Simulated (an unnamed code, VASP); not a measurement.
# AlRu in two plane-wave programs, part 2 of 2

Aim: how closely do two programs agree when they are given the same cell, functional and k mesh? The cell is taken from a series of runs on this material, whose earlier steps may have relaxed, scaled, displaced or heated it; both programs get it as it stands.

VASP 6.6.1 and the unnamed code.

So far: Set-up; the unnamed code: zone-centre phonons, LDA.

### 3. VASP: zone-centre phonons, LDA

Level of this step: LDA; plane waves and PAW (Al, Ru_pv) (VASP).

The same cell, functional (in two slightly different forms), mesh and smearing now go to VASP, with its own data sets.

Lines of VASP's logs that name or quote its potential files are left out.

Contents of INCAR:

```
SYSTEM = AlRu
PREC = Accurate
ENCUT = 500
EDIFF = 1E-08
NELM = 120
ISMEAR = 1
SIGMA = 0.2
LREAL = .FALSE.
ALGO = Normal
GGA = CA
NBANDS = 14
LASPH = .TRUE.
LORBIT = 11
LWAVE = .FALSE.
LCHARG = .FALSE.
ISIF = 2
IBRION = 8
GGA_COMPAT = .FALSE.
KPAR = 2
```

Contents of POSCAR:

```
AlRu
1.0
    2.9169042909      0.0000000000      0.0000000000
    0.0000000000      2.9169042909      0.0000000000
    0.0000000000      0.0000000000      3.0717838968
Al Ru
1 1
Direct
    0.0000000000      0.0000000000      0.0000000000
    0.5000000000      0.5000000000      0.5000000000
```

Contents of KPOINTS:

```
Automatic mesh
0
Gamma
16 16 16
0 0 0
```

The projector-augmented-wave data sets are Al and Ru_pv (LDA family, release 64).

Launch:

```
$ mpirun -np 2 vasp_std
```

Numbers of over 12 decimals in the logs are rounded to 6 here.

The log of the run:

```text
[banner, memory and clock lines left out]
running    2 mpi-ranks, on    1 nodes
 distrk:  each k-point on    1 cores,    2 groups
 distr:  one band on    1 cores,    1 groups

 POSCAR found type information on POSCAR AlRu
 POSCAR found :  2 types and       2 ions
 LDA part: xc-table for (Slater(with rela. corr.)+CA(PZ))
 , standard interpolation
 POSCAR, INCAR and KPOINTS ok, starting setup
 FFT: planning ... GRIDC
 FFT: planning ... GRID_SOFT
 FFT: planning ... GRID
 WAVECAR not read
 entering main loop
       N       E                     dE             d eps       ncg     rms          rms(c)
DAV:   1     0.111685547611E+03    0.11169E+03   -0.92772E+03 11676   0.110E+03
DAV:   2    -0.149999615876E+02   -0.12669E+03   -0.12110E+03 12498   0.316E+02
DAV:   3    -0.168345030752E+02   -0.18345E+01   -0.18230E+01 13986   0.404E+01
DAV:   4    -0.168484610725E+02   -0.13958E-01   -0.13955E-01 14644   0.354E+00
DAV:   5    -0.168486677046E+02   -0.20663E-03   -0.20660E-03 14664   0.354E-01    0.130E+01
DAV:   6    -0.162493550091E+02    0.59931E+00   -0.25811E+00 11886   0.185E+01    0.243E+00
DAV:   7    -0.161739425986E+02    0.75412E-01   -0.21589E-01 11874   0.550E+00    0.225E+00
DAV:   8    -0.161536043667E+02    0.20338E-01   -0.22777E-02 14130   0.118E+00    0.205E-01
DAV:   9    -0.161534204969E+02    0.18387E-03   -0.72033E-04 14260   0.162E-01    0.130E-01
DAV:  10    -0.161533996181E+02    0.20879E-04   -0.44606E-05 13798   0.768E-02    0.121E-02
DAV:  11    -0.161533985227E+02    0.10954E-05   -0.46715E-06 14336   0.247E-02    0.724E-03
DAV:  12    -0.161533984400E+02    0.82777E-07   -0.14160E-07 14352   0.370E-03    0.119E-03
DAV:  13    -0.161533984343E+02    0.56855E-08   -0.87932E-09 10880   0.116E-03
   1 F= -.16153398E+02 E0= -.16152930E+02  d E =-.140619E-02
 Linear response reoptimize wavefunctions to high precision
DAV:   1    -0.161533984343E+02   -0.47521E-10   -0.66114E-10 10904   0.280E-04
 Linear response DOF=           4
 Linear response progress:
  Degree of freedom:   1/  4
       N       E                     dE             d eps       ncg     rms          rms(c)
RMM:   1    -0.629843981485E-02   -0.62984E-02    0.27123E-03 37677   0.106E+00
RMM:   2    -0.582279174181E-02    0.47565E-03   -0.35722E-04 30337   0.138E-01    0.596E-02
RMM:   3    -0.577111961916E-02    0.51672E-04   -0.14986E-04 29991   0.753E-02    0.286E-02
RMM:   4    -0.583256619964E-02   -0.61447E-04   -0.80243E-05 31887   0.518E-02    0.683E-03
RMM:   5    -0.583509762960E-02   -0.25314E-05   -0.22479E-06 30817   0.141E-02    0.173E-03
RMM:   6    -0.583776786559E-02   -0.26702E-05   -0.19024E-07 35142   0.370E-03    0.686E-04
RMM:   7    -0.583647641902E-02    0.12914E-05   -0.20342E-08 32897   0.109E-03    0.962E-05
RMM:   8    -0.583660683568E-02   -0.13042E-06   -0.30072E-09 34789   0.290E-04    0.673E-05
RMM:   9    -0.583669257367E-02   -0.85738E-07   -0.11360E-09 36934   0.894E-05    0.188E-05
RMM:  10    -0.583669217881E-02    0.39486E-09   -0.13834E-09 36344   0.349E-05    0.233E-06
 first order change of Fermi-energy   0.15385E-03
 force on displaced ion       1 direction 1 :  -7.691   0.000   0.000
 Linear response progress:
  Degree of freedom:   2/  4
       N       E                     dE             d eps       ncg     rms          rms(c)
RMM:   1    -0.721806491869E-02   -0.72181E-02    0.90545E-03 20712   0.123E+00
RMM:   2    -0.681915780273E-02    0.39891E-03   -0.47499E-04 17077   0.159E-01    0.685E-02
RMM:   3    -0.671880421262E-02    0.10035E-03   -0.26557E-04 16631   0.952E-02    0.307E-02
RMM:   4    -0.678586709768E-02   -0.67063E-04   -0.11687E-04 17711   0.600E-02    0.783E-03
RMM:   5    -0.678687092403E-02   -0.10038E-05   -0.35285E-06 16933   0.174E-02    0.223E-03
RMM:   6    -0.679200501277E-02   -0.51341E-05   -0.46127E-07 18897   0.519E-03    0.849E-04
RMM:   7    -0.678983468728E-02    0.21703E-05   -0.48345E-08 18285   0.159E-03    0.111E-04
RMM:   8    -0.678991496395E-02   -0.80277E-07   -0.61215E-09 19104   0.371E-04    0.910E-05
RMM:   9    -0.678999747321E-02   -0.82509E-07   -0.39238E-09 20115   0.996E-05    0.136E-05
RMM:  10    -0.679001823737E-02   -0.20764E-07   -0.18748E-09 19830   0.458E-05    0.462E-06
RMM:  11    -0.679001928851E-02   -0.10511E-08    0.37845E-10 21749   0.234E-05    0.252E-06
 first order change of Fermi-energy  -0.18717E-03
 force on displaced ion       1 direction 3 :  -0.000  -0.000  -8.307
 Linear response progress:
  Degree of freedom:   3/  4
       N       E                     dE             d eps       ncg     rms          rms(c)
RMM:   1    -0.529556382862E+00   -0.52956E+00    0.41134E+00 21393   0.640E+01
RMM:   2    -0.638034427152E+00   -0.10848E+00   -0.11944E-01 30328   0.306E+00    0.152E-01
RMM:   3    -0.638208510392E+00   -0.17408E-03   -0.21582E-03 35162   0.359E-01    0.853E-02
RMM:   4    -0.637702180283E+00    0.50633E-03   -0.21465E-04 35618   0.136E-01    0.204E-02
RMM:   5    -0.637634713298E+00    0.67467E-04   -0.16340E-05 37493   0.339E-02    0.934E-03
RMM:   6    -0.637589788133E+00    0.44925E-04   -0.16457E-06 38625   0.100E-02    0.876E-04
RMM:   7    -0.637591435508E+00   -0.16474E-05   -0.37946E-07 39228   0.230E-03    0.358E-04
RMM:   8    -0.637592883010E+00   -0.14475E-05   -0.16862E-07 39859   0.860E-04    0.125E-04
RMM:   9    -0.637593548672E+00   -0.66566E-06   -0.95782E-08 40899   0.429E-04    0.701E-05
RMM:  10    -0.637594764637E+00   -0.12160E-05   -0.51814E-08 40615   0.297E-04    0.682E-06
RMM:  11    -0.637594699548E+00    0.65089E-07   -0.45324E-08 45414   0.193E-04    0.375E-06
RMM:  12    -0.637594620634E+00    0.78914E-07   -0.30109E-08 44838   0.156E-04    0.154E-06
RMM:  13    -0.637594598303E+00    0.22331E-07   -0.29665E-08 45146   0.137E-04    0.675E-07
RMM:  14    -0.637594602699E+00   -0.43956E-08   -0.24965E-08 45090   0.127E-04    0.494E-07
 first order change of Fermi-energy   0.78354E-03
 force on displaced ion       2 direction 1 :  -7.689   0.000   0.000
 Linear response progress:
  Degree of freedom:   4/  4
       N       E                     dE             d eps       ncg     rms          rms(c)
RMM:   1    -0.539195304565E+00   -0.53920E+00    0.42793E+00 11991   0.641E+01
RMM:   2    -0.648600403109E+00   -0.10941E+00   -0.12129E-01 16844   0.307E+00    0.164E-01
RMM:   3    -0.648916214796E+00   -0.31581E-03   -0.21060E-03 19409   0.352E-01    0.926E-02
RMM:   4    -0.648570349236E+00    0.34587E-03   -0.23398E-04 19370   0.138E-01    0.205E-02
RMM:   5    -0.648485203573E+00    0.85146E-04   -0.19216E-05 20940   0.352E-02    0.113E-02
RMM:   6    -0.648403736633E+00    0.81467E-04   -0.26742E-06 20717   0.108E-02    0.601E-04
RMM:   7    -0.648407374655E+00   -0.36380E-05   -0.10095E-06 22255   0.259E-03    0.348E-04
RMM:   8    -0.648412223974E+00   -0.48493E-05   -0.50231E-07 22002   0.942E-04    0.152E-04
RMM:   9    -0.648414658444E+00   -0.24345E-05   -0.38556E-07 22023   0.576E-04    0.371E-05
RMM:  10    -0.648415095315E+00   -0.43687E-06   -0.16227E-07 24078   0.360E-04    0.907E-06
RMM:  11    -0.648415028683E+00    0.66632E-07   -0.14371E-07 24318   0.247E-04    0.321E-06
RMM:  12    -0.648414980907E+00    0.47775E-07   -0.17778E-07 25881   0.202E-04    0.148E-06
RMM:  13    -0.648414963793E+00    0.17114E-07   -0.14865E-07 25173   0.178E-04    0.919E-07
RMM:  14    -0.648414967113E+00   -0.33199E-08   -0.99066E-08 25369   0.165E-04    0.390E-07
 first order change of Fermi-energy   0.20541E-02
 force on displaced ion       2 direction 3 :   0.000  -0.000  -8.306
 Linear response finished
```

Parts of OUTCAR (step 3):

```text
ion  position               nearest neighbor table
   1  0.000  0.000  0.000-   2 2.57   2 2.57   2 2.57   2 2.57   2 2.57   2 2.57   2 2.57   2 2.57

  LATTYP: Found a simple tetragonal cell.
 ALAT       =     2.9169042909
 C/A-ratio  =     1.0530972533

 Subroutine GETGRP returns: Found 16 space group operations
 (whereof 16 operations were pure point group operations)

The static configuration has the point symmetry D_4h.

 Found    405 irreducible k-points:

   k-points           NKPTS =    405   k-points in BZ     NKDIM =    405   number of bands    NBANDS=     14

   dimension x,y,z NGX =    24 NGY =   24 NGZ =   24
   dimension x,y,z NGXF=    48 NGYF=   48 NGZF=   48

   ENCUT  =  500.0 eV  36.75 Ry    6.06 a.u.   5.32  5.32  5.60*2*pi/ulx,y,z

   NELECT =      17.0000    total number of electrons

 k-points in reciprocal lattice and weights: Automatic mesh
   0.00000000  0.00000000  0.00000000       0.000
   0.06250000  0.00000000  0.00000000       0.001
   0.12500000  0.00000000  0.00000000       0.001
   0.18750000  0.00000000  0.00000000       0.001
   0.25000000  0.00000000  0.00000000       0.001
   0.31250000  0.00000000  0.00000000       0.001
   0.37500000  0.00000000  0.00000000       0.001
   0.43750000  0.00000000  0.00000000       0.001
   0.50000000  0.00000000  0.00000000       0.000
[...]
0.50000000  0.43750000  0.50000000       0.001
   0.50000000  0.50000000  0.50000000       0.000

 average (electrostatic) potential at core
       1 -66.4504       2 -68.0984

  Total        0.0979879      0.0979879     -1.3296491      0.0000000     -0.0000000      0.0000000
  in kB        6.0068642      6.0068642    -81.5103212      0.0000000     -0.0000000      0.0000000
  external PRESSURE =     -23.1655309 kB  Pullay stress =       0.0000000 kB

  energy-cutoff  :      500.00
  volume of cell :       26.14
      direct lattice vectors                 reciprocal lattice vectors
     2.916904291  0.000000000  0.000000000     0.342829212  0.000000000  0.000000000
     0.000000000  2.916904291  0.000000000     0.000000000  0.342829212  0.000000000
     0.000000000  0.000000000  3.071783897     0.000000000  0.000000000  0.325543734

 POSITION                                       TOTAL-FORCE (eV/Angst)
 -----------------------------------------------------------------------------------
      0.00000      0.00000      0.00000         0.000000      0.000000      0.000000
      1.45845      1.45845      1.53589         0.000000      0.000000      0.000000
 -----------------------------------------------------------------------------------
    total drift:                                0.000000     -0.000000     -0.000000

 Eigenvectors and eigenvalues of the dynamical matrix
 ----------------------------------------------------

   1 f  =    9.763712 THz    61.347211 2PiTHz  325.682374 cm-1    40.379450 meV
             X         Y         Z           dx          dy          dz
      0.000000  0.000000  0.000000     0.000000   -0.000000   -0.888435
      1.458452  1.458452  1.535892     0.000000    0.000000    0.459002

   2 f  =    9.394650 THz    59.028326 2PiTHz  313.371789 cm-1    38.853133 meV
             X         Y         Z           dx          dy          dz
      0.000000  0.000000  0.000000    -0.000000   -0.888441    0.000000
      1.458452  1.458452  1.535892    -0.000000    0.458992    0.000000

   3 f  =    9.394650 THz    59.028326 2PiTHz  313.371789 cm-1    38.853133 meV
             X         Y         Z           dx          dy          dz
      0.000000  0.000000  0.000000    -0.888441    0.000000    0.000000
      1.458452  1.458452  1.535892     0.458992   -0.000000    0.000000

   4 f/i=    0.000268 THz     0.001685 2PiTHz    0.008948 cm-1     0.001109 meV
             X         Y         Z           dx          dy          dz
      0.000000  0.000000  0.000000     0.000000   -0.000000   -0.459002
      1.458452  1.458452  1.535892     0.000000    0.000000   -0.888435

   5 f/i=    0.000365 THz     0.002296 2PiTHz    0.012189 cm-1     0.001511 meV
             X         Y         Z           dx          dy          dz
      0.000000  0.000000  0.000000     0.458992   -0.000000    0.000000
      1.458452  1.458452  1.535892     0.888441    0.000000    0.000000

   6 f/i=    0.000365 THz     0.002296 2PiTHz    0.012189 cm-1     0.001511 meV
             X         Y         Z           dx          dy          dz
      0.000000  0.000000  0.000000    -0.000000    0.458992   -0.000000
      1.458452  1.458452  1.535892     0.000000    0.888441    0.000000

 ELASTIC MODULI CONTR FROM IONIC RELAXATION (kBar)
 Direction    XX          YY          ZZ          XY          YZ          ZX
 --------------------------------------------------------------------------------
 XX           0.0000      0.0000      0.0000      0.0000      0.0000      0.0000
 YY           0.0000      0.0000      0.0000      0.0000      0.0000      0.0000
 ZZ           0.0000      0.0000      0.0000      0.0000      0.0000      0.0000
 XY           0.0000      0.0000      0.0000      0.0000      0.0000      0.0000
 YZ           0.0000      0.0000      0.0000      0.0000      0.0000      0.0000
 ZX           0.0000      0.0000      0.0000      0.0000      0.0000      0.0000
 --------------------------------------------------------------------------------
```

### 4. Differences

Known differences besides the potentials themselves: the two LDA forms differ slightly; the data sets hold 19 valence electrons in the unnamed code (on its PAW soft_1 files) and 17 in VASP; the cutoff is 420 eV in the unnamed code and 500 eV in VASP; VASP's log shows a relativistic correction to its local exchange, the unnamed code's none. Total energies have different zeros and are not compared.

Compared:

```tsv
quantity	unnamed code	VASP	difference
optical mode 1 to 2 (cm⁻¹)	310.8	313.4	-0.83 %
optical mode 3 (cm⁻¹)	322.7	325.7	-0.91 %
```

Modes are paired by rising frequency, not by their patterns, so a pair may set unlike modes beside each other; they are those without the splitting of longitudinal modes.

### 5. Results

| Quantity | Value |
| --- | --- |
| r.m.s. difference of the optical zone-centre modes, each program's sorted by frequency (zone-centre phonons, LDA) | 2.7 cm⁻¹ |
| difference in optical mode 3 (zone-centre phonons, LDA) | -0.9 % |

The r.m.s. difference of the optical zone-centre modes, each program's sorted by frequency is 2.7 cm⁻¹ (zone-centre phonons, LDA). The data sets hold unlike numbers of valence electrons (19 in the unnamed code and 17 in VASP), so part of the differences may come from the potentials. Among the rows given in per cent, the largest difference of the zone-centre phonons, LDA pair is in optical mode 3, -0.9 %. Such differences can come from data sets, numerical settings and the points named under the comparisons, not from the functional's error against experiment.

[Lines on the potential files, build, host, timing and source positions are cut from VASP's logs without a mark.]

[Logs are printed without paths, hosts, clocks, repeated set-up lines and the standing remarks that a program may print on its own settings, such as how far it seeks lower states.]

[Hosts, paths, dates, database ids (printed as entryN), source tags and the programs' standing remarks are cut or masked in the printed files.]

[VASP runs that did not converge can be left out without a line of their own.]
